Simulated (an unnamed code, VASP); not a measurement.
# CaF2 (Fluorite): VASP beside the unnamed code

Aim: how closely do two programs agree when they are given the same cell, functional and k mesh? The cell is taken from a series of VASP runs on this material, whose earlier steps may have relaxed, scaled or displaced it; both programs get it as it stands.

Calculated with the unnamed code; plane waves, with VASP 6.6.1 beside it; relaxation of cell and atoms at PBEsol and relaxation of cell and atoms at r2SCAN with rVV10.

## Step 1: Starting point

Symmetry: Fm-3m, No. 225, cubic system. Conventional cell: a = 5.462 Å, b = 5.462 Å, c = 5.462 Å, α = 90.00°, β = 90.00°, γ = 90.00°. Nearest to Ca lie 8 F at 2.37 Å. Nearest to F lie 4 Ca at 2.37 Å. Farther neighbours and most contacts between anions are not listed.

Structure file:

```cif
data_structure
_symmetry_space_group_name_H-M 'Fm-3m'
_symmetry_Int_Tables_number 225
_cell_length_a 5.4620
_cell_length_b 5.4620
_cell_length_c 5.4620
_cell_angle_alpha 90.000
_cell_angle_beta 90.000
_cell_angle_gamma 90.000
_cell_volume 162.95
loop_
_atom_site_label
_atom_site_type_symbol
_atom_site_symmetry_multiplicity
_atom_site_Wyckoff_symbol
_atom_site_fract_x
_atom_site_fract_y
_atom_site_fract_z
_atom_site_occupancy
Ca1 Ca 4 a 0.00000 0.00000 0.00000 1
F1 F 8 c 0.25000 0.25000 0.75000 1
```

## Step 2: VASP: relaxation of cell and atoms, PBEsol

The relaxed volume is the usual yardstick between codes: its relative difference is about their pressure difference at one cell divided by the bulk modulus.

Lines of VASP's logs that name or quote its potential files are left out.

INCAR reads:

```
SYSTEM = CaF2
PREC = Accurate
ENCUT = 520
EDIFF = 1E-06
NELM = 100
ISMEAR = 0
SIGMA = 0.03
LREAL = .FALSE.
ALGO = Normal
GGA = PS
NBANDS = 18
LORBIT = 11
LWAVE = .FALSE.
LCHARG = .FALSE.
KPAR = 2
IBRION = 2
NSW = 50
ISIF = 3
EDIFFG = -0.01
```

POSCAR reads:

```
CaF2
1.0
    0.0000000000      2.7310000000      2.7310000000
    2.7310000000      0.0000000000      2.7310000000
    2.7310000000      2.7310000000      0.0000000000
Ca F
1 2
Direct
    0.0000000000      0.0000000000      0.0000000000
    0.7500000000      0.7500000000      0.7500000000
    0.2500000000      0.2500000000      0.2500000000
```

KPOINTS reads:

```
Automatic mesh
0
Gamma
8 8 8
0 0 0
```

The projector-augmented-wave data sets are Ca_sv and F (PBE family, release 64).

Command:

```sh
$ mpirun -np 2 vasp_std
```

Numbers of over 12 decimals in the logs are rounded to 6 here.

The log of the run:

```text
[banner, memory and clock lines left out]
running    2 mpi-ranks, on    1 nodes
 distrk:  each k-point on    1 cores,    2 groups
 distr:  one band on    1 cores,    1 groups

 POSCAR found type information on POSCAR CaF
 POSCAR found :  2 types and       3 ions
|                                                                             |
|               ----> ADVICE to this user running VASP <----                  |
|                                                                             |
|     You enforced a specific xc type in the INCAR file but a different       |
|     [... a line on the potential file left out ...]
|     I HOPE YOU KNOW WHAT YOU ARE DOING!                                     |
|                                                                             |

 LDA part: xc-table for (Slater+PW92), standard interpolation
 POSCAR, INCAR and KPOINTS ok, starting setup
 FFT: planning ... GRIDC
 FFT: planning ... GRID_SOFT
 FFT: planning ... GRID
 WAVECAR not read
 entering main loop
       N       E                     dE             d eps       ncg     rms          rms(c)
DAV:   1     0.217005216166E+03    0.21701E+03   -0.13726E+04  1044   0.135E+03
DAV:   2    -0.784293710417E+01   -0.22485E+03   -0.21930E+03  1282   0.359E+02
DAV:   3    -0.186190299504E+02   -0.10776E+02   -0.10733E+02  1158   0.843E+01
DAV:   4    -0.189804703181E+02   -0.36144E+00   -0.36119E+00  1690   0.123E+01
DAV:   5    -0.189839299002E+02   -0.34596E-02   -0.34594E-02  1186   0.127E+00    0.739E+00
DAV:   6    -0.178962329019E+02    0.10877E+01   -0.48915E+00  1092   0.154E+01    0.306E+00
DAV:   7    -0.178847560046E+02    0.11477E-01   -0.13346E-01  1250   0.345E+00    0.166E+00
DAV:   8    -0.178942192240E+02   -0.94632E-02   -0.32326E-02  1296   0.203E+00    0.177E-01
DAV:   9    -0.178974588510E+02   -0.32396E-02   -0.75464E-03  1324   0.603E-01    0.140E-01
DAV:  10    -0.178981279553E+02   -0.66910E-03   -0.15033E-03  1120   0.323E-01    0.163E-02
DAV:  11    -0.178981366763E+02   -0.87210E-05   -0.45447E-05  1444   0.570E-02    0.666E-03
DAV:  12    -0.178981432218E+02   -0.65455E-05   -0.13909E-05  1188   0.255E-02    0.409E-03
DAV:  13    -0.178981429655E+02    0.25632E-06   -0.23030E-06  1182   0.117E-02
   1 F= -.17898143E+02 E0= -.17898143E+02  d E =-.178981E+02
 curvature:   0.00 expect dE= 0.000E+00 dE for cont linesearch  0.000E+00
 trial: gam= 0.00000 g(F)=  0.360E-47 g(S)=  0.796E-02 ort = 0.000E+00 (trialstep = 0.100E+01)
 search vector abs. value=  0.796E-02
 bond charge predicted
       N       E                     dE             d eps       ncg     rms          rms(c)
DAV:   1    -0.179890093904E+02   -0.90866E-01   -0.19296E+00  1204   0.131E+01    0.227E+00
DAV:   2    -0.179105529489E+02    0.78456E-01   -0.34709E-01  1104   0.455E+00    0.581E-01
DAV:   3    -0.179029012886E+02    0.76517E-02   -0.14916E-02  1502   0.141E+00    0.241E-01
DAV:   4    -0.179018539927E+02    0.10473E-02   -0.79616E-03  1600   0.659E-01    0.829E-02
DAV:   5    -0.179018737391E+02   -0.19746E-04   -0.11270E-04  1164   0.100E-01    0.808E-02
DAV:   6    -0.179020964166E+02   -0.22268E-03   -0.28225E-04  1756   0.929E-02    0.412E-02
DAV:   7    -0.179021216469E+02   -0.25230E-04   -0.53587E-05  1400   0.832E-02    0.166E-02
DAV:   8    -0.179021220432E+02   -0.39636E-06   -0.85764E-06  1412   0.277E-02
   2 F= -.17902122E+02 E0= -.17902122E+02  d E =-.397908E-02
 trial-energy change:   -0.003979  1 .order   -0.003732   -0.007959    0.000494
 step:   0.9499(harm=  0.9415)  dis= 0.00000  next Energy=   -17.902134 (dE=-0.399E-02)
 reached required accuracy - stopping structural energy minimisation
```

OUTCAR, selected parts (step 2):

```text
ion  position               nearest neighbor table
   1  0.000  0.000  0.000-   2 2.37   2 2.37   2 2.37   2 2.37   3 2.37   3 2.37   3 2.37   3 2.37

  LATTYP: Found a face centered cubic cell.
 ALAT       =     5.4620000000

 Subroutine GETGRP returns: Found 48 space group operations
 (whereof 48 operations were pure point group operations)

The static configuration has the point symmetry O_h .

 Found     29 irreducible k-points:

   k-points           NKPTS =     29   k-points in BZ     NKDIM =     29   number of bands    NBANDS=     18

   dimension x,y,z NGX =    30 NGY =   30 NGZ =   30
   dimension x,y,z NGXF=    60 NGYF=   60 NGZF=   60

   ENCUT  =  520.0 eV  38.22 Ry    6.18 a.u.   7.18  7.18  7.18*2*pi/ulx,y,z

   NELECT =      24.0000    total number of electrons

 k-points in reciprocal lattice and weights: Automatic mesh
   0.00000000  0.00000000  0.00000000       0.002
   0.12500000  0.00000000  0.00000000       0.016
   0.25000000  0.00000000  0.00000000       0.016
   0.37500000  0.00000000  0.00000000       0.016
   0.50000000  0.00000000  0.00000000       0.008
   0.12500000  0.12500000  0.00000000       0.012
   0.25000000  0.12500000  0.00000000       0.047
   0.37500000  0.12500000  0.00000000       0.047
   0.50000000  0.12500000  0.00000000       0.047
[...]
-0.37500000  0.50000000  0.12500000       0.023
  -0.25000000  0.50000000  0.25000000       0.012

 average (electrostatic) potential at core
       1 -45.4434       2 -76.6859       3 -76.6859

 E-fermi :  -0.7217

 k-point     1 :       0.0000    0.0000    0.0000
  band No.  band energies     occupation
    ...
      8      -3.1860      2.00000
      9      -3.1860      2.00000
     10      -1.2390      2.00000
     11      -1.2390      2.00000
     12      -1.2390      2.00000
     13       6.2284      0.00000
     14       8.2154      0.00000
     15       8.2154      0.00000
     16      10.4015      0.00000
     17      10.4015      0.00000
    ...

 k-point     2 :       0.1250    0.0000    0.0000
  band No.  band energies     occupation
    ...
      8      -3.1121      2.00000
      9      -3.0494      2.00000
     10      -1.4293      2.00000
     11      -1.3138      2.00000
     12      -1.3138      2.00000
     13       6.6361      0.00000
     14       8.2514      0.00000
     15       8.2514      0.00000
     16      10.2439      0.00000
     17      10.3584      0.00000
    ...

 k-point     3 :       0.2500    0.0000    0.0000
  band No.  band energies     occupation
    ...
      8      -2.9187      2.00000
      9      -2.7262      2.00000
     10      -1.8264      2.00000
     11      -1.5033      2.00000
     12      -1.5033      2.00000
     13       7.5544      0.00000
     14       8.3366      0.00000
     15       8.3366      0.00000
     16       9.9865      0.00000
     17      10.2546      0.00000
    ...

  Total        0.0252295      0.0252295      0.0252295     -0.0000000      0.0000000     -0.0000000
  in kB        1.0119568      1.0119568      1.0119568     -0.0000000      0.0000000     -0.0000000
  external PRESSURE =       1.0119568 kB  Pullay stress =       0.0000000 kB

  energy-cutoff  :      520.00
  volume of cell :       39.94
      direct lattice vectors                 reciprocal lattice vectors
    -0.000000000  2.713161958  2.713161958    -0.184286824  0.184286824  0.184286824
     2.713161958 -0.000000000  2.713161958     0.184286824 -0.184286824  0.184286824
     2.713161958  2.713161958  0.000000000     0.184286824  0.184286824 -0.184286824

 POSITION                                       TOTAL-FORCE (eV/Angst)
 -----------------------------------------------------------------------------------
     -0.00000      2.71316      2.71316        -0.000000     -0.000000     -0.000000
      4.06974      4.06974      4.06974         0.000000      0.000000      0.000000
      1.35658      1.35658      1.35658        -0.000000     -0.000000     -0.000000
 -----------------------------------------------------------------------------------
    total drift:                                0.000000      0.000000      0.000000

  FREE ENERGIE OF THE ION-ELECTRON SYSTEM (eV)
  ---------------------------------------------------
  free  energy   TOTEN  =       -17.9021220432 eV

  energy  without entropy=      -17.9021220432  energy(sigma->0) =      -17.90212204

 reached required accuracy - stopping structural energy minimisation

 total charge
# of ion       s       p       d       tot
------------------------------------------
    1        2.023   5.870   0.229   8.122
    2        1.730   4.378   0.000   6.109
    3        1.730   4.378   0.000   6.109
--------------------------------------------------
tot          5.483  14.627   0.229  20.339

[... 3 further parts left out ...]
```

CONTCAR:

```
CaF2
   1.00000000000000
    -0.0000000000000000    2.7131619580593012    2.7131619580593012
     2.7131619580593012   -0.0000000000000000    2.7131619580593012
     2.7131619580593012    2.7131619580593012    0.0000000000000000
  Ca              F
     1     2
Direct
     1.0000000000000000    0.0000000000000000    0.0000000000000000
     0.7500000000000000    0.7500000000000000    0.7500000000000000
     0.2500000000000000    0.2500000000000000    0.2500000000000000
```

The run keeps the 48 symmetry operations of its start, so it cannot find a distortion of lower symmetry.

## Step 3: unnamed code: relaxation of cell and atoms, PBEsol

The unnamed code runs on its default PAW (the set named soft_2) files.

The same cell, functional, mesh and smearing now go to the unnamed code, which takes its cutoff from its data sets.

input.yaml reads:

```yaml
crystal:
  lattice:
    - [0.0, 2.731, 2.731]
    - [2.731, 0.0, 2.731]
    - [2.731, 2.731, 0.0]
  atoms:
    - { symbol: Ca, position: [0.0, 0.0, 0.0] }
    - { symbol: F, position: [0.75, 0.75, 0.75] }
    - { symbol: F, position: [0.25, 0.25, 0.25] }
hamiltonian:
  xc: pbesol
  pseudopotentials: { kind: paw }
kpoints:
  mp_grid: { grid: [8, 8, 8] }
scf:
  occupations: { method: gaussian, width: 0.03 }
relax:
  f_tol: 0.01
  max_steps: 60
  cell: { stress_tol: 0.05 }
output:
  forces: true
  stress: true
```

Command:

```sh
$ dft run input.yaml --threads 4 --pin off --max-ram 9216MiB --backend cpu --events-out ev --progress --plain --runs-dir out
```

The log of the run:

```text
Engine: dft, aarch64-unknown-linux-gnu
Pseudopotentials: kind: paw
Pseudopotential: Ca, paw, valence charge 10, recommended cutoff 420 eV (normal), Ca.paw
Pseudopotential: F, paw, valence charge 7, recommended cutoff 420 eV (normal), F.paw
Functional definition: PBEsol
  exchange = pbesol_x
  correlation = pbesol_c
Crystal: 3 atoms, lattice volume = 40.738 Å³
Basis set: ecut = 420 eV, 821 PW (Γ), exchange–correlation on 54×54×54 points (8 copies of the dense FFT grid, shifted against one another)
Bands: 16, of which v1, the nominal top of the filled ones, is band 12 counted from 1 (11 counted from 0)
Symmetry: 48 space group operations
Space group: Fm-3m (ITA 225), of the structure as read, at distance tolerance 3.4e-5 Å
k-points: 29 of 512
Non-local potential: Ca, projectors of the file, l = 0: 3, l = 1: 2, l = 2: 2
Non-local potential: F, projectors of the file, l = 0: 2, l = 1: 2, l = 2: 1
PAW form: soft (Blöchl's): semilocal exchange-correlation on the pseudo side does not see the compensation charge
PAW frozen core: Ca, regenerated for the run's functional, and the local potential with it (the file was generated under x = pbe(κ = 0.804, μ = 0.219515), c = pbe(β = 0.066725))
PAW frozen core: F, regenerated for the run's functional, and the local potential with it (the file was generated under x = pbe(κ = 0.804, μ = 0.219515), c = pbe(β = 0.066725))
PAW one-centre angular grid: Ca, 110 points (default); XC on 64 Gauss nodes
PAW one-centre angular grid: F, 110 points (default); XC on 64 Gauss nodes
Initial density: superposition of atomic densities (neutral atoms: chi_scale 0, normalization atom), corrected by the library's trained network
Initial wavefunctions: pseudopotential atomic-orbital guess
Functional: x = pbesol(κ = 0.804, μ = 0.123457), c = pbesol(β = 0.046)
SCF iter   1: F=—  HF=-3400.897150 eV  |F-HF|=—  |Δ(HF+E_count)|=         —  Δρ=1.36e-2  dr2=4.70e-2  ethr=1.77e-3  ⟨swp⟩=7.0  Hψ=2879  notcnv=0
preconditioner: auto → none  [insulator: Δε(μ)=6.947 eV  Ē_g=18.213 eV  σ=0.030 eV  W_gap=1.00  n_scr=14 (ndim 8)  ℏωp=27.3 eV  f_vac=0.118  D(μ)=0.00/eV (n_scr^D=0)  ε∞_Penn≈3.2]
SCF iter   2: F=—  HF=-3400.884399 eV  |F-HF|=—  |Δ(HF+E_count)|=   1.28e-2  Δρ=5.95e-3  dr2=7.89e-3  ethr=1.96e-4  ⟨swp⟩=2.0  Hψ=1128  notcnv=0
SCF iter   3: F=—  HF=-3400.882003 eV  |F-HF|=—  |Δ(HF+E_count)|=   2.40e-3  Δρ=7.64e-4  dr2=1.64e-4  ethr=3.29e-5  ⟨swp⟩=2.0  Hψ=788  notcnv=0
SCF iter   4: F=—  HF=-3400.882025 eV  |F-HF|=—  |Δ(HF+E_count)|=   2.16e-5  Δρ=2.65e-4  dr2=8.20e-6  ethr=6.83e-7  ⟨swp⟩=2.8  Hψ=806  notcnv=0
SCF iter   5: F=—  HF=-3400.881883 eV  |F-HF|=—  |Δ(HF+E_count)|=   1.42e-4  Δρ=4.21e-5  dr2=5.32e-7  ethr=3.42e-8  ⟨swp⟩=2.0  Hψ=725  notcnv=0
SCF iter   6: F=-3400.881883 eV  HF=-3400.881883 eV  |F-HF|=2.24e-9  |Δ(HF+E_count)|=   4.25e-8  Δρ=5.52e-6  dr2=7.44e-9  ethr=4.17e-10  ⟨swp⟩=4.0  Hψ=1562  notcnv=0
SCF 1 converged in 6 iterations: F = -3400.881883 eV  dr2 = 7.44e-9
  greatest PAW one-centre occupation: 0.996 electrons in one spin orbital (limit 2), on the Ca atom at site 0 (counted from 0), in its partial waves of l = 0
relax step   1: F+E_penalty+E_count = -3400.88188330 eV  Δ(F+E_penalty+E_count) = +0.000e0 eV  max|allowed force component| = 5.782e-18 eV/Å  Δτ_max = 0.0000 Å  P = -1.876 GPa  Ω = 40.738 Å³  (6 SCF iters, dr2 threshold 1.00e-7 eV, accepted)
[...]
relax step   2: F+E_penalty+E_count = -3400.88980803 eV  Δ(F+E_penalty+E_count) = -7.925e-3 eV  max|allowed force component| = 3.161e-17 eV/Å  Δτ_max = 0.0000 Å  P = -0.223 GPa  Ω = 39.987 Å³  energy of the carried Pulay correction = +2.952e-3 eV  (6 SCF iters, dr2 threshold 3.00e-7 eV, accepted)
[...]
relax step   3: F+E_penalty+E_count = -3400.89026912 eV  Δ(F+E_penalty+E_count) = -4.611e-4 eV  max|allowed force component| = 4.549e-17 eV/Å  Δτ_max = 0.0000 Å  P = +0.007 GPa  Ω = 39.888 Å³  energy of the carried Pulay correction = +3.346e-3 eV  (4 SCF iters, dr2 threshold 1.24e-7 eV, accepted)
[...]
relax step   4: F+E_penalty+E_count = -3400.88741124 eV  Δ(F+E_penalty+E_count) = +2.858e-3 eV  max|allowed force component| = 4.472e-17 eV/Å  Δτ_max = 0.0000 Å  P = -0.153 GPa  Ω = 39.888 Å³  stress off target by 1.53e-1 GPa  SCF on the basis re-selected at this cell (its energy is not comparable with the rows above)  (6 SCF iters)
[...]
relax step   5: F+E_penalty+E_count = -3400.88770255 eV  Δ(F+E_penalty+E_count) = -2.913e-4 eV  max|allowed force component| = 3.739e-17 eV/Å  Δτ_max = 0.0000 Å  P = -0.003 GPa  Ω = 39.822 Å³  energy of the carried Pulay correction = +2.592e-4 eV  (4 SCF iters, dr2 threshold 5.83e-8 eV, accepted)
[...]
relax step   6: F+E_penalty+E_count = -3400.88735097 eV  Δ(F+E_penalty+E_count) = +3.516e-4 eV  max|allowed force component| = 3.277e-17 eV/Å  Δτ_max = 0.0000 Å  P = -0.012 GPa  Ω = 39.822 Å³  stress off target by 1.15e-2 GPa  SCF on the basis re-selected at this cell (its energy is not comparable with the rows above)  (5 SCF iters)
basis re-selected at this cell: Δ(F+E_penalty+E_count) = +3.516e-4 eV, ΔP = -0.009 GPa vs the last step (what re-selecting the basis moved, of the pressure what is left beyond the Pulay correction that the steps carried, after the strain that the cell walked since its last selection, with what the two solves' SCF thresholds leave and, on support functions, any second-order correction that the steps lacked; it is no m [...]
SCF converged after 5 iterations
Free energy (F): -3400.887351 eV
Harris-Foulkes:  -3400.887351 eV  (|F-HF|=2.09e-11)
Internal energy: -3400.887351 eV  (E = F + TS)
E sigma→0 (E₀):  -3400.887351 eV
Fermi energy:    7.055637 eV
--- Per-component energies (eV) ---
  E_band       = -182.192425
  E_kinetic    = 692.654505
  E_local      = -1766.900413  (includes V_loc(G=0)·N_el)
  E_nonlocal   = 211.945632
  E_hartree    = 626.089413
  E_xc         = -294.796607
  E_vxc        = -375.419805  (∫ρ·V_xc dr)
  E_paw        = -1224.271942  (= ΣΔE_a)
  E_vpaw       = -196.655163  (= ΣTr[D̂ρ^β])
  E_aug_tail   = 0.004047  (compensation charges beyond the density's cutoff)
  E_ewald      = -1645.815666
  E_core_change = 0.203680  (= ΣΔE_core)
  E_smearing   = -0.000000  (= −TS)
  E_closure    = -0.000000  (closes the sum)
  Σ components = -3400.887351   (vs F -3400.887351, Δ=0.00e0)
--- Forces (eV/Å), atoms counted from 1 ---
  atom   1  Ca    -0.00000000    -0.00000000    -0.00000000
  atom   2  F     -0.00000000    -0.00000000    -0.00000000
  atom   3  F      0.00000000     0.00000000     0.00000000
  max |Σ_I F_I| component: 9.25e-18 eV/Å
--- Stress (GPa, compression-positive) ---
       -0.011529       0.000000      -0.000000
        0.000000      -0.011529       0.000000
       -0.000000      -0.000000      -0.011529
  P = ⅓ Tr σ = -0.0115 GPa (-0.115 kbar)
--- Relaxed structure (4 steps of the walk, 4 accepted, 2 SCFs on fresh bases) ---
  F+E_penalty+E_count = -3400.88735097 eV   max|allowed force component| = 3.277e-17 eV/Å   (the final SCF, on the basis selected at the relaxed cell)
  cell:  # Å, volume = 39.8219 Å³
    - [0, 2.710382, 2.710382]
    - [2.710382, 0, 2.710382]
    - [2.710382, 2.710382, 0]
  atoms:
    - { symbol: Ca, position: [0, 0, 0] }
    - { symbol: F, position: [0.75, 0.75, 0.75] }
    - { symbol: F, position: [0.25, 0.25, 0.25] }
```

Run time: 2.6 s. Hardware: 4 threads of Arm Neoverse V1, shared host; peak memory 0.3 GiB.

## Step 4: Side by side

Known differences besides the potentials themselves: both relaxations stop at a tolerance, which leaves soft axes loose, and VASP keeps its plane-wave basis; the cutoff is 420 eV in the unnamed code and 520 eV in VASP; the unnamed code makes its cores anew for this functional, VASP keeps those of its PBE data sets; VASP leaves aspherical gradient terms in its spheres out (LASPH is not set), the unnamed code keeps them; the unnamed code adds a Pulay correction to the stress that steers its cell, VASP none. Total energies have different zeros and are not compared.

Both answers:

| quantity | unnamed code | VASP | difference |
| --- | --- | --- | --- |
| volume (Å³) | 39.82 | 39.94 | -0.31 % |
| edge a after relaxation, in the typed setting (Å) | 3.833 | 3.837 | -0.10 % |

The walks stopped with -0.01 GPa left in the unnamed code and 0.10 GPa in VASP; each walk ends within a tolerance, so the volume difference is uncertain by about these residues over the bulk modulus, most in soft cells.

(Continued in part 2 of 2.)

[Lines on the potential files, build, host, timing and source positions are cut from VASP's logs without a mark.]

[Logs are printed without paths, hosts, clocks, repeated set-up lines and the standing remarks that a program may print on its own settings, such as how far it seeks lower states.]

[Hosts, paths, dates, database ids (printed as entryN), source tags and the programs' standing remarks are cut or masked in the printed files.]
